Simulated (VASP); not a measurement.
# ZnSnSb2 (P-4m2) in VASP: notebook, part 2 of 2

VASP 6.6.1. The steps go on from the part before.

## Step 4: Single point, PBEsol

INCAR

```
SYSTEM = ZnSnSb2
ALGO = Normal
EDIFF = 1E-6
ENCUT = 520
GGA = PS
ISIF = 2
ISMEAR = 0
LASPH = .TRUE.
LCHARG = .FALSE.
LREAL = .FALSE.
LWAVE = .FALSE.
NBANDS = 26
NELM = 100
PREC = Accurate
SIGMA = 0.1
```

KPOINTS

```
k-points
0
G
  10 10 8
  0 0 0
```

POSCAR

```
ZnSnSb2
1.0
    4.4856440300      0.0000000000      0.0000000000
    0.0000000000      4.4856440300      0.0000000000
    0.0000000000      0.0000000000      6.2755422500
Zn Sn Sb
1 1 2
Direct
    0.0000000000      0.0000000000      0.0000000000
    0.5000000000      0.5000000000      0.5000000000
    0.0000000000      0.5000000000      0.2224034200
    0.5000000000      0.0000000000      0.7775965800
```

Potentials or basis: VASP PAW PBE potentials, release 64 (Zn, Sn_d, Sb).

Run with:

```console
$ cat potpaw_PBE.64/Zn/POTCAR potpaw_PBE.64/Sn_d/POTCAR potpaw_PBE.64/Sb/POTCAR > POTCAR
$ mpirun -np 1 vasp_std > vasp.out
```

OUTCAR:

```text
SYSTEM = ZnSnSb2
   EDIFF = 1E-6
   ENCUT = 520
   GGA = PS
   ISIF = 2
   ISMEAR = 0
   LASPH = .TRUE.
   LREAL = .FALSE.
   NELM = 100
   PREC = Accurate

 ion  position               nearest neighbor table
   1  0.000  0.000  0.000-   3 2.64   4 2.64   3 2.64   4 2.64
   2  0.500  0.500  0.500-   3 2.84   4 2.84   4 2.84   3 2.84
   3  0.000  0.500  0.222-   1 2.64   1 2.64   2 2.84   2 2.84
   4  0.500  0.000  0.778-   1 2.64   1 2.64   2 2.84   2 2.84

  LATTYP: Found a simple tetragonal cell.
 ALAT       =     4.4856440300
 C/A-ratio  =     1.3990281458

  Lattice vectors:

 A1 = (   4.4856440300,   0.0000000000,   0.0000000000)
 A2 = (   0.0000000000,   4.4856440300,   0.0000000000)
 A3 = (   0.0000000000,   0.0000000000,   6.2755422500)

Analysis of symmetry for initial positions (statically):
=====================================================================
 Subroutine PRICEL returns:
 Original cell was already a primitive cell.

 Routine SETGRP: Setting up the symmetry group for a
 simple tetragonal supercell.

 Subroutine GETGRP returns: Found  8 space group operations
 (whereof  8 operations were pure point group operations)
[... 163 lines left out ...]
  ext. energy  EPLUGINS =         0.00000000
  ---------------------------------------------------
  free energy    TOTEN  =       -14.99372783 eV

  energy without entropy =      -14.99260789  energy(sigma->0) =      -14.99316786

 E-fermi :   4.4593     XC(G=0):  -9.0089

 val. band max:        4.3614620331   @ k =   0.2000   0.0000   0.0000
 cond. band min:       4.4922605474   @ k =   0.1000   0.0000   0.0000
 fundamental gap:      0.1307985143
 Fermi energy:         4.4593357864

 k-point     1 :       0.0000    0.0000    0.0000
  band No.  band energies     occupation
      1     -17.1814      2.00000
      2     -17.1736      2.00000
      3     -17.1736      2.00000
      4     -17.1506      2.00000
      5     -17.1403      2.00000
      6      -6.7423      2.00000
[... 685 lines left out ...]
     25      10.5956      0.00000
     26      11.3398      0.00000

 [... further k-points ...]
[... 5 lines left out ...]
  --------------------------------------------------------------------------------------
  -------------------------------------------------------------------------------------
  Total       -0.5838121     -0.5838121     -0.5605513      0.0000000      0.0000000     -0.0000000
  in kB       -7.4076898     -7.4076898     -7.1125455      0.0000000      0.0000000     -0.0000000
  external PRESSURE =      -7.3093084 kB  Pullay stress =       0.0000000 kB

 VOLUME and BASIS-vectors are now :
 -----------------------------------------------------------------------------
  energy-cutoff  :      520.00
  volume of cell :      126.27
      direct lattice vectors                 reciprocal lattice vectors
     4.485644030  0.000000000  0.000000000     0.222933428  0.000000000  0.000000000
     0.000000000  4.485644030  0.000000000     0.000000000  0.222933428  0.000000000
     0.000000000  0.000000000  6.275542250     0.000000000  0.000000000  0.159348780

 POSITION                                       TOTAL-FORCE (eV/Angst)
 -----------------------------------------------------------------------------------
      0.00000      0.00000      0.00000        -0.000000     -0.000000      0.000000
      2.24282      2.24282      3.13777         0.000000      0.000000      0.000000
      0.00000      2.24282      1.39570        -0.000000      0.000000     -0.084255
      2.24282      0.00000      4.87984        -0.000000     -0.000000      0.084255
 -----------------------------------------------------------------------------------
    total drift:                                0.000000      0.000000      0.000000

  FREE ENERGIE OF THE ION-ELECTRON SYSTEM (eV)
  ---------------------------------------------------
  free  energy   TOTEN  =       -14.9937278296 eV

  energy  without entropy=      -14.9926078898  energy(sigma->0) =      -14.99316786
```

stdout:

```text
POSCAR found type information on POSCAR ZnSnSb
 POSCAR found :  3 types and       4 ions
 scaLAPACK will be used
 -----------------------------------------------------------------------------
|                                                                             |
|                                                                             |
|     You enforced a specific xc type in the INCAR file but a different       |
|     I HOPE YOU KNOW WHAT YOU ARE DOING!                                     |
|                                                                             |
 -----------------------------------------------------------------------------

 LDA part: xc-table for (Slater+PW92), standard interpolation
 POSCAR, INCAR and KPOINTS ok, starting setup
 FFT: planning ... GRIDC
 FFT: planning ... GRID_SOFT
 FFT: planning ... GRID
 WAVECAR not read
 entering main loop
```

Wall time 2.2 min (1 thread of Intel Xeon 6975P-C (Granite Rapids), shared host); peak memory 0.5 GiB.

Results:

```yaml
Free_energy: -14.9937 eV
Pressure: -0.7 GPa
Largest_force: 0.084 eV/Å
Band_gap_on_the_k_mesh: zero (bands 18 and 19 overlap by 0.43 eV)
```

Forces on the atoms (eV/Å):
```
Zn   0.000  0.000  0.000
Sn   0.000  0.000  0.000
Sb   0.000  0.000 -0.084
Sb   0.000  0.000  0.084
```

Caveat: semilocal functionals underestimate gaps, and a narrow one can read as zero; the PAW data sets were made with another functional, which shifts forces and pressure a little; spin-orbit coupling is left out, which moves the levels of the heavy elements.

The gap in the log of VASP goes by the Fermi energy; the results here count the filled bands.